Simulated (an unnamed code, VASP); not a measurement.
# Y24HS18N12 (H turning about S) in two plane-wave programs

Wanted: the spread between two codes on one cell, functional and k mesh. The unnamed-code run is a path of several images between two structures; VASP solves one of them, and the two are compared there.

Program: the unnamed code. Level of theory: plane waves, with VASP 6.6.1 beside it; PBEsol. Results are calculated unless marked as measured.

## (1) The structure

The cell holds 55 atoms: 24 Y, 18 S, 12 N and 1 H. Its edges and angles: a = 12.778 Å, b = 11.374 Å, c = 9.763 Å, α = 90.0°, β = 128.5°, γ = 90.0°. It derives from Y4S3N2 (Y4S3N2 (C2/m)). Nearest the centre at fractional (0.289, 0.441, 0.244): S35 at 0.95 Å, H55 at 1.96 Å, Y11 at 2.00 Å, N47 at 2.70 Å, Y13 at 2.89 Å, Y19 at 3.08 Å, Y15 at 3.10 Å, S31 at 3.11 Å. The cell carries charge +1.

As a file:

```xyz
55
Lattice="12.7781 0.0000 -0.0248 0.0000 11.3745 0.0000 -6.0606 0.0000 7.6537" Properties=species:S:1:pos:R:3 pbc="T T T"
Y    -0.6190    1.8800    4.9820
Y     5.7890    0.0041    4.9510
Y     0.9780   11.3743    2.7000
Y     7.3570    1.8930    2.6780
Y     4.7330    0.0009    1.0910
Y    11.1090    1.8870    1.0800
Y    -4.3450    1.9050    6.5480
Y     2.0510    0.0041    6.5480
Y    -0.5680    5.6910    4.9460
Y     5.7890    3.7900    4.9420
Y     1.0330    3.6500    2.7210
Y     7.3450    5.6880    2.6750
Y     4.7150    3.7950    1.0860
Y    10.9800    5.6880    0.9480
Y    -4.3360    5.6920    6.5320
Y     2.0330    3.7800    6.5460
Y    -0.6190    9.5030    4.9820
Y     5.7890    7.5930    4.9420
Y     1.0310    7.7230    2.7190
Y     7.3570    9.4820    2.6780
Y     4.7150    7.5810    1.0870
Y    11.1080    9.4890    1.0800
Y    -4.3450    9.4790    6.5480
Y     2.0330    7.6020    6.5450
S     0.0274    0.0027    0.0080
S     6.4110    1.9020   -0.0094
S    -2.5160    0.0031    5.9850
S     3.8790    1.9030    5.9780
S     2.8930    1.8830    1.6680
S     9.2730    0.0024    1.6540
S     0.0251    3.8040    0.0203
S     0.3384    5.6900    7.6162
S    -2.5020    3.8000    5.9620
S     3.8680    5.6890    5.9750
S     2.8580    5.6890    1.6600
S     9.2710    3.8010    1.6500
S     0.0237    7.5770    0.0185
S     6.4110    9.4770   -0.0092
S    -2.5010    7.5800    5.9640
S     3.8790    9.4770    5.9770
S     2.8940    9.4950    1.6710
S     9.2730    7.5780    1.6530
N    -0.3130    1.8810    2.7660
N     6.0780    0.0018    2.7430
N     0.6810    0.0026    4.9080
N     7.0730    1.9030    4.8850
N    -0.2750    5.6890    2.6670
N     6.0670    3.7950    2.7340
N     0.6830    3.7960    4.8860
N     7.0680    5.6900    4.8790
N    -0.3130    9.4960    2.7650
N     6.0670    7.5830    2.7340
N     0.6850    7.5850    4.8850
N     7.0740    9.4770    4.8850
H     0.3800    5.6860    1.8470
```

## (2) the unnamed code: path of images, PBEsol

The unnamed code runs on its default PAW (the set named soft_2) files.

A single point takes one fixed geometry, so differences don't come from the geometry; what else differs is listed under the comparison.

File input.yaml:

```yaml
crystal:
  lattice:
    - [12.77813411, 0.0, -0.02476517]
    - [0.0, 11.37446657, 0.0]
    - [-6.06062451, 0.0, 7.65368011]
  atoms:
    - { symbol: "Y", position: [0.2606426, 0.16524436, 0.65174137] }
    - { symbol: "Y", position: [0.76100188, 0.0003592, 0.64934237] }
    - { symbol: "Y", position: [0.24426532, -1.831e-05, 0.35359223] }
    - { symbol: "Y", position: [0.74284612, 0.16639826, 0.35232453] }
    - { symbol: "Y", position: [0.43870872, 7.661e-05, 0.14397032] }
    - { symbol: "Y", position: [0.93775043, 0.16591751, 0.14420346] }
    - { symbol: "Y", position: [0.06583709, 0.16743799, 0.85580607] }
    - { symbol: "Y", position: [0.56719402, 0.00035859, 0.85743342] }
    - { symbol: S, position: [0.00264756, 0.00023972, 0.00105349] }
    - { symbol: S, position: [0.50192376, 0.16719662, 0.00040069] }
    - { symbol: S, position: [0.17426373, 0.00027017, 0.78253241] }
    - { symbol: S, position: [0.67504866, 0.16731658, 0.78320375] }
    - { symbol: S, position: [0.33031594, 0.16553045, 0.21902843] }
    - { symbol: S, position: [0.82945767, 0.00021147, 0.2188208] }
    - { symbol: "N", position: [0.14713511, 0.16533057, 0.36183877] }
    - { symbol: "N", position: [0.64663817, 0.00015663, 0.36042382] }
    - { symbol: "N", position: [0.35796137, 0.00023122, 0.64237602] }
    - { symbol: "N", position: [0.8575367, 0.16734091, 0.64097251] }
    - { symbol: "Y", position: [0.26242113, 0.50036124, 0.64703969] }
    - { symbol: "Y", position: [0.76050509, 0.33322888, 0.64819478] }
    - { symbol: "Y", position: [0.24983624, 0.32093645, 0.35631638] }
    - { symbol: "Y", position: [0.74174999, 0.50004389, 0.3519678] }
    - { symbol: "Y", position: [0.43695247, 0.33363959, 0.1433485] }
    - { symbol: "Y", position: [0.91947805, 0.50006369, 0.12684336] }
    - { symbol: "Y", position: [0.0655511, 0.50039611, 0.85363591] }
    - { symbol: "Y", position: [0.56560206, 0.33234489, 0.85706534] }
    - { symbol: S, position: [0.00322741, 0.33440095, 0.00266827] }
    - { symbol: S, position: [0.49925831, 0.50024484, -0.0032852] }
    - { symbol: S, position: [0.1739428, 0.33408408, 0.77959747] }
    - { symbol: S, position: [0.67398526, 0.50019931, 0.78283489] }
    - { symbol: S, position: [0.32700959, 0.50018297, 0.21792469] }
    - { symbol: S, position: [0.82901034, 0.33414467, 0.21823446] }
    - { symbol: "N", position: [0.14394928, 0.5001484, 0.34887353] }
    - { symbol: "N", position: [0.64517808, 0.33361468, 0.35927306] }
    - { symbol: "N", position: [0.35678785, 0.33371064, 0.63948644] }
    - { symbol: "N", position: [0.85676268, 0.50026578, 0.64021807] }
    - { symbol: "Y", position: [0.2606969, 0.83547656, 0.65175227] }
    - { symbol: "Y", position: [0.76049833, 0.66754702, 0.64819426] }
    - { symbol: "Y", position: [0.24958486, 0.67901838, 0.35609845] }
    - { symbol: "Y", position: [0.74287839, 0.83366213, 0.35233736] }
    - { symbol: "Y", position: [0.43698957, 0.66649116, 0.14341972] }
    - { symbol: "Y", position: [0.93767563, 0.83424044, 0.14413561] }
    - { symbol: "Y", position: [0.06584216, 0.83333364, 0.85577063] }
    - { symbol: "Y", position: [0.56558786, 0.66835066, 0.85698136] }
    - { symbol: S, position: [0.00300973, 0.66610686, 0.00243121] }
    - { symbol: S, position: [0.50189737, 0.83319769, 0.00042378] }
    - { symbol: S, position: [0.17411076, 0.66643787, 0.77978501] }
    - { symbol: S, position: [0.67501464, 0.83318328, 0.78311711] }
    - { symbol: S, position: [0.33056756, 0.83480449, 0.21938108] }
    - { symbol: S, position: [0.8293373, 0.66624625, 0.21860351] }
    - { symbol: "N", position: [0.14706604, 0.83489112, 0.36174999] }
    - { symbol: "N", position: [0.64524179, 0.66669486, 0.35930278] }
    - { symbol: "N", position: [0.3568812, 0.66680926, 0.63938434] }
    - { symbol: "N", position: [0.85758973, 0.83318596, 0.64099394] }
    - { symbol: H, position: [0.14442187, 0.49989749, 0.24174625] }
total_charge: 1
basis:
  ecutwfc: 420
  xc_grid: 2
hamiltonian:
  xc: pbesol
kpoints:
  mp_grid: { grid: [1, 1, 1], shift: [0.25, 0.25, 0.25] }
scf:
  occupations: { method: fixed }
  max_iter: 150
output:
  forces: true
neb:
  images: 3
  f_tol: 0.04
  climbing: true
  initial_path: idpp
  max_iterations: 45
  order_check: false
  final_atoms:
    - { symbol: "Y", position: [0.26085676, 0.16519751, 0.65266457] }
    - { symbol: "Y", position: [0.76147825, 0.00039912, 0.64966151] }
    - { symbol: "Y", position: [0.24230375, 3.466e-05, 0.35333588] }
    - { symbol: "Y", position: [0.74429364, 0.16580843, 0.35245341] }
    - { symbol: "Y", position: [0.43852891, 0.00014445, 0.14738324] }
    - { symbol: "Y", position: [0.93661124, 0.16687772, 0.14334734] }
    - { symbol: "Y", position: [0.06633612, 0.16718548, 0.85762486] }
    - { symbol: "Y", position: [0.56692897, 0.00040563, 0.85558671] }
    - { symbol: S, position: [0.00217481, 0.00027005, 0.00130118] }
    - { symbol: S, position: [0.50350541, 0.16489216, 0.00139268] }
    - { symbol: S, position: [0.17563166, 0.00032935, 0.78558156] }
    - { symbol: S, position: [0.67528342, 0.16733586, 0.78256282] }
    - { symbol: S, position: [0.32940911, 0.16780051, 0.22024104] }
    - { symbol: S, position: [0.82937527, 0.00019935, 0.21807433] }
    - { symbol: "N", position: [0.14499636, 0.16613824, 0.36242732] }
    - { symbol: "N", position: [0.64745647, 0.00019751, 0.36112498] }
    - { symbol: "N", position: [0.35764966, 0.00033849, 0.64201733] }
    - { symbol: "N", position: [0.85762791, 0.1677915, 0.64114382] }
    - { symbol: "Y", position: [0.26145196, 0.50040517, 0.64983758] }
    - { symbol: "Y", position: [0.7578169, 0.33180029, 0.64598917] }
    - { symbol: "Y", position: [0.24428408, 0.3275986, 0.35994482] }
    - { symbol: "Y", position: [0.73839493, 0.50004647, 0.344934] }
    - { symbol: "Y", position: [0.43856137, 0.32782018, 0.13891226] }
    - { symbol: "Y", position: [0.94026939, 0.50008593, 0.14551667] }
    - { symbol: "Y", position: [0.05247919, 0.50040373, 0.83549302] }
    - { symbol: "Y", position: [0.56745884, 0.33343775, 0.85780927] }
    - { symbol: S, position: [0.00632021, 0.33678378, 0.00108694] }
    - { symbol: S, position: [0.49973606, 0.50021349, -0.00045833] }
    - { symbol: S, position: [0.17558732, 0.33480684, 0.78547547] }
    - { symbol: S, position: [0.67410303, 0.50025187, 0.7813246] }
    - { symbol: S, position: [0.37148522, 0.5002218, 0.27780355] }
    - { symbol: S, position: [0.82922744, 0.33433644, 0.21779657] }
    - { symbol: "N", position: [0.15011954, 0.50018753, 0.36044704] }
    - { symbol: "N", position: [0.64380102, 0.33274181, 0.35747781] }
    - { symbol: "N", position: [0.3578995, 0.33203929, 0.6450489] }
    - { symbol: "N", position: [0.85017307, 0.5003097, 0.63146894] }
    - { symbol: "Y", position: [0.26090367, 0.83554622, 0.65267749] }
    - { symbol: "Y", position: [0.7578046, 0.66896278, 0.6459954] }
    - { symbol: "Y", position: [0.24413811, 0.67249737, 0.35964022] }
    - { symbol: "Y", position: [0.74427109, 0.83431177, 0.35243242] }
    - { symbol: "Y", position: [0.438542, 0.67240949, 0.13887493] }
    - { symbol: "Y", position: [0.9366304, 0.83334623, 0.14341559] }
    - { symbol: "Y", position: [0.06633445, 0.83366657, 0.85757254] }
    - { symbol: "Y", position: [0.56739645, 0.66735597, 0.85771663] }
    - { symbol: S, position: [0.00626339, 0.6637749, 0.00103821] }
    - { symbol: S, position: [0.50357902, 0.83560106, 0.00150535] }
    - { symbol: S, position: [0.17538561, 0.66582048, 0.78511468] }
    - { symbol: S, position: [0.67539715, 0.83322091, 0.78269529] }
    - { symbol: S, position: [0.32942486, 0.83268046, 0.22019189] }
    - { symbol: S, position: [0.82924232, 0.66612523, 0.21783628] }
    - { symbol: "N", position: [0.14506165, 0.83419779, 0.36244245] }
    - { symbol: "N", position: [0.6437383, 0.66770398, 0.35751483] }
    - { symbol: "N", position: [0.35794036, 0.66854538, 0.64492619] }
    - { symbol: "N", position: [0.85764289, 0.83282384, 0.64114575] }
    - { symbol: H, position: [0.23324487, 0.49978826, 0.16875376] }
```

The run is started by

```sh
dft run input.yaml --threads 32 --pin off --max-ram 84787MiB --backend cuda --events-out ev --progress --plain --runs-dir out --max-vram 78GiB
```

Numbers of over 12 decimals in the logs are rounded to 6 here.

What it wrote:

```text
Warning: neb: disabling space-group detection — the band's intermediate images generally break the endpoint symmetry, so the full k-mesh is solved, and no spatial operation symmetrises the density, ex [...]
Engine: dft, aarch64-unknown-linux-gnu
[...]
Pseudopotential: Y, paw, valence charge 11, recommended cutoff 420 eV (normal), Y.paw
Pseudopotential: S, paw, valence charge 6, recommended cutoff 420 eV (normal), S.paw
Pseudopotential: N, paw, valence charge 5, recommended cutoff 420 eV (normal), N.paw
Pseudopotential: H, paw, valence charge 1, recommended cutoff 420 eV (normal), H.paw
Functional definition: PBEsol
[...]
Crystal: 55 atoms, lattice volume = 1110.713 Å³
Basis set: ecut = 420 eV, 21699 PW (Γ), exchange–correlation on 180×160×144 points (8 copies of the dense FFT grid, shifted against one another)
[...]
k-points: 1
[...]
Functional: x = pbesol(κ = 0.804, μ = 0.123457), c = pbesol(β = 0.046)
SCF iter   1: F=—  HF=-111686.313194 eV  |F-HF|=—  |Δ(HF+E_count)|=         —  Δρ=6.24e-3  dr2=6.36e-1  ethr=1.77e-3  ⟨swp⟩=4.0  Hψ=873  notcnv=0  defer=53
[...]
SCF iter   2: F=—  HF=-111686.161276 eV  |F-HF|=—  |Δ(HF+E_count)|=   1.52e-1  Δρ=2.26e-3  dr2=8.95e-2  ethr=1.47e-4  ⟨swp⟩=2.0  Hψ=410  notcnv=0  defer=53
[...]
SCF iter  10: F=-111686.147010 eV  HF=-111686.147010 eV  |F-HF|=1.42e-8  |Δ(HF+E_count)|=   1.05e-7  Δρ=1.15e-6  dr2=2.79e-8  ethr=2.31e-11  ⟨swp⟩=4.0  Hψ=796  notcnv=0
SCF 1 converged in 10 iterations: F = -111686.147010 eV  dr2 = 2.79e-8
[...]
SCF 7 converged in 9 iterations: F = -111684.551251 eV  dr2 = 9.46e-8
[...]
SCF 15 converged in 10 iterations: F = -111685.921360 eV  dr2 = 1.83e-8
[...]
SCF 29 converged in 5 iterations: F = -111684.598450 eV  dr2 = 6.05e-8
[...]
```

Wall time 12 s (1 × NVIDIA GB200 (shared by up to 2 runs) with 32 threads of Arm Neoverse V2, shared host); peak memory 2.2 GiB.

## (3) VASP: single point, PBEsol, pair 1

The same cell, functional and mesh now go to VASP, with its own data sets.

Lines of VASP's logs that name or quote its potential files are left out.

File INCAR:

```
SYSTEM = Y24HS18N12
PREC = Accurate
ENCUT = 520
EDIFF = 1E-06
NELM = 120
ISMEAR = 0
SIGMA = 0.01
LREAL = Auto
ALGO = Normal
GGA = PS
NELECT = 432
NBANDS = 254
LASPH = .TRUE.
LORBIT = 11
LWAVE = .FALSE.
LCHARG = .FALSE.
ISIF = 2
ISYM = 0
GGA_COMPAT = .FALSE.
EFERMI = MIDGAP
```

File POSCAR:

```
Y24HS18N12
1.0
   12.7781341141      0.0000000000     -0.0247651741
    0.0000000000     11.3744665691      0.0000000000
   -6.0606245121      0.0000000000      7.6536801086
Y S N H
24 18 12 1
Direct
    0.2606911661      0.1652824762      0.6517722182
    0.7610196213      0.0003595773      0.6493408025
    0.2442300946      0.9999817134      0.3535617327
    0.7428441444      0.1664253869      0.3523006745
    0.4386805849      0.0000765750      0.1439652540
    0.9377422126      0.1658978897      0.1441428611
    0.0658448717      0.1674803815      0.8557492039
    0.5671567937      0.0003586981      0.8573713094
    0.2624541543      0.5003311553      0.6470743032
    0.7604610364      0.3332024387      0.6481630901
    0.2498443029      0.3208941692      0.3563236768
    0.7417174018      0.5000674067      0.3519050604
    0.4369594385      0.3336420198      0.1433064044
    0.9194387470      0.5000674067      0.1268370309
    0.0655572427      0.5004190716      0.8536577756
    0.5656218422      0.3323232766      0.8571050306
    0.2606911661      0.8354677507      0.6517722182
    0.7604610364      0.6675477882      0.6481630901
    0.2495634150      0.6789768956      0.3560614558
    0.7428441444      0.8336215103      0.3523006745
    0.4370215034      0.6664927937      0.1434372613
    0.9376638337      0.8342369238      0.1441426075
    0.0658448717      0.8333577617      0.8557492039
    0.5655597772      0.6683390341      0.8569741736
    0.0026441038      0.0002400113      0.0010538044
    0.5019066784      0.1672166328      0.0004010889
    0.1742574303      0.0002699028      0.7825406119
    0.6750565184      0.1673045490      0.7832464654
    0.3302747674      0.1655462248      0.2190030532
    0.8294637161      0.0002118781      0.2187891040
    0.0032272314      0.3344332657      0.0026627613
    0.4992196220      0.5002432391      0.9967157317
    0.1739272413      0.3340816008      0.7795344532
    0.6740081548      0.5001553229      0.7828511049
    0.3270349834      0.5001553229      0.2179473214
    0.8290586982      0.3341695170      0.2182651691
    0.0030057839      0.6661411288      0.0024268637
    0.5019172294      0.8331819292      0.0004233346
    0.1741297502      0.6664048774      0.7797964207
    0.6749944534      0.8331819292      0.7831156085
    0.3305393413      0.8347644210      0.2193958776
    0.8294016511      0.6662290450      0.2186582471
    0.1471391273      0.1653703924      0.3618708761
    0.6466316598      0.0001564909      0.3604820043
    0.3579910243      0.0002312196      0.6424185020
    0.8575619358      0.1673045490      0.6410298838
    0.1439730949      0.5001553229      0.3489256777
    0.6452109062      0.3336420198      0.3593015022
    0.3567823526      0.3337299360      0.6395401568
    0.8567976510      0.5002432391      0.6402434742
    0.1470770623      0.8348523372      0.3617400192
    0.6452109062      0.6666686261      0.3593015022
    0.3568770456      0.6668444585      0.6394098071
    0.8576403148      0.8331819292      0.6410301374
    0.1444180362      0.4998915743      0.2417891147
```

File KPOINTS:

```
Points of the shifted mesh
1
Reciprocal
 0.2500000000  0.2500000000  0.2500000000 1
```

Potentials, in the order of the species: Y_sv, S, N and H (PBE family, release 64).

The run is started by

```sh
export OMP_NUM_THREADS=3
mpirun -np 1 vasp_std
```

What it wrote:

```text
[banner, memory and clock lines left out]
running    1 mpi-ranks, on    1 nodes
[...]
Offloading initialized ...    1 GPUs detected
[...]
|                                                                             |
|               ----> ADVICE to this user running VASP <----                  |
|                                                                             |
|     You enforced a specific xc type in the INCAR file but a different       |
|     [... a line on the potential file left out ...]
|     I HOPE YOU KNOW WHAT YOU ARE DOING!                                     |
|                                                                             |

 LDA part: xc-table for (Slater+PW92), standard interpolation
 POSCAR, INCAR and KPOINTS ok, starting setup
[...]
entering main loop
       N       E                     dE             d eps       ncg     rms          rms(c)
DAV:   1     0.326030186038E+04    0.32603E+04   -0.20716E+05   508   0.163E+03
DAV:   2    -0.119685031066E+03   -0.33800E+04   -0.32233E+04   596   0.422E+02
DAV:   3    -0.501258514327E+03   -0.38157E+03   -0.37809E+03   672   0.111E+02
DAV:   4    -0.535322503273E+03   -0.34064E+02   -0.34013E+02   816   0.277E+01
DAV:   5    -0.538134001653E+03   -0.28115E+01   -0.28107E+01   760   0.782E+00BRMIX: very serious problems
 the old and the new charge density differ
 old charge density:   433.00000 new  432.00000
    0.169E+02
DAV:   6    -0.462208772828E+03    0.75925E+02   -0.41679E+02   592   0.339E+01    0.141E+02
DAV:   7    -0.462453228344E+03   -0.24446E+00   -0.55411E+01   640   0.126E+01    0.580E+01
DAV:   8    -0.462878323200E+03   -0.42509E+00   -0.77381E+00   688   0.405E+00    0.733E+00
DAV:   9    -0.462857597689E+03    0.20726E-01   -0.28011E+00   712   0.257E+00    0.409E+00
[...]
DAV:  16    -0.462796988509E+03   -0.59567E-05   -0.58444E-05   632   0.136E-02    0.145E-02
DAV:  17    -0.462796994931E+03   -0.64212E-05   -0.16659E-05   544   0.666E-03    0.856E-03
DAV:  18    -0.462796995007E+03   -0.76827E-07   -0.53333E-06   480   0.412E-03
   1 F= -.46279700E+03 E0= -.46279700E+03  d E =0.000000E+00
```

Hardware: 1 × NVIDIA H100 80GB HBM3 (shared with other runs) with 1 MPI rank × 3 threads of AMD EPYC 7R13 (Zen 3), shared host.

From OUTCAR (step 3):

```text
  Total       -6.3467782     -2.0815577     -8.3469779     -0.1238132      0.1653034     -2.4468117
  in kB       -9.1550799     -3.0025986    -12.0403214     -0.1785976      0.2384464     -3.5294689
  external PRESSURE =      -8.0660000 kB  Pullay stress =       0.0000000 kB

 POSITION                                       TOTAL-FORCE (eV/Angst)
 -----------------------------------------------------------------------------------
     -0.61900      1.88000      4.98200        -0.002618      0.005628      0.005682
      5.78900      0.00409      4.95100         0.000802     -0.001779      0.012548
      0.97800     11.37426      2.70000         0.005480     -0.003552      0.003588
      7.35700      1.89300      2.67800        -0.003385      0.002458      0.001978
      4.73300      0.00087      1.09100        -0.009353     -0.001669     -0.004637
     11.10900      1.88700      1.08000        -0.005790      0.008781     -0.009314
     -4.34500      1.90500      6.54800         0.003088      0.003642      0.012362
      2.05100      0.00408      6.54800         0.009260     -0.002134      0.011682
     -0.56800      5.69100      4.94600        -0.015326      0.005161     -0.010913
      5.78900      3.79000      4.94200         0.004467      0.014089      0.011679
      1.03300      3.65000      2.72100        -0.005127      0.008565     -0.006195
      7.34500      5.68800      2.67500        -0.000560     -0.003014      0.008401
      4.71500      3.79500      1.08600        -0.010989      0.008992     -0.007387
     10.98000      5.68800      0.94800        -0.004725      0.001313     -0.001572
[...]
-----------------------------------------------------------------------------------
    total drift:                               -0.003869      0.005273     -0.018288

  FREE ENERGIE OF THE ION-ELECTRON SYSTEM (eV)
  ---------------------------------------------------
  free  energy   TOTEN  =      -462.7969950074 eV

  energy  without entropy=     -462.7969950074  energy(sigma->0) =     -462.79699501

[... 2 further parts left out ...]
[key lines of the parts left out:]
E-fermi :   3.8670
```

The run ends at a pressure of -0.81 GPa, with forces up to 0.054 eV/Å.

## (4) Differences

Known differences besides the potentials themselves: fixed occupations in the unnamed code, narrow Gaussian smearing in VASP; the cutoff is 420 eV in the unnamed code and 520 eV in VASP (PREC = Accurate, projectors in real space); the unnamed code makes its cores anew for this functional, VASP keeps those of its PBE data sets. Total energies have different zeros and are not compared.

The largest component of a force difference here is 43 meV/Å. The cell carries a charge of +1 e against a uniform background, so its pressure also hangs on how the neutralising background is counted, and in a defect's cell a gap may be the spacing between its levels.

## (5) the unnamed code: path of images, PBEsol

A single point takes one fixed geometry, so differences don't come from the geometry; what else differs is listed under the comparison.

The unnamed-code run is a path of several images between two structures; VASP solves one of them, and the two are compared there.

This is the run of step 2 again, met here at its other cell.

(Continued in part 2 of 2.)

[Lines on the potential files, build, host, timing and source positions are cut from VASP's logs without a mark.]

[Logs are printed without paths, hosts, clocks, repeated set-up lines and the standing remarks that a program may print on its own settings, such as how far it seeks lower states.]

[Hosts, paths, dates, database ids (printed as entryN), source tags and the programs' standing remarks are cut or masked in the printed files.]

[VASP runs that did not converge can be left out without a line of their own.]
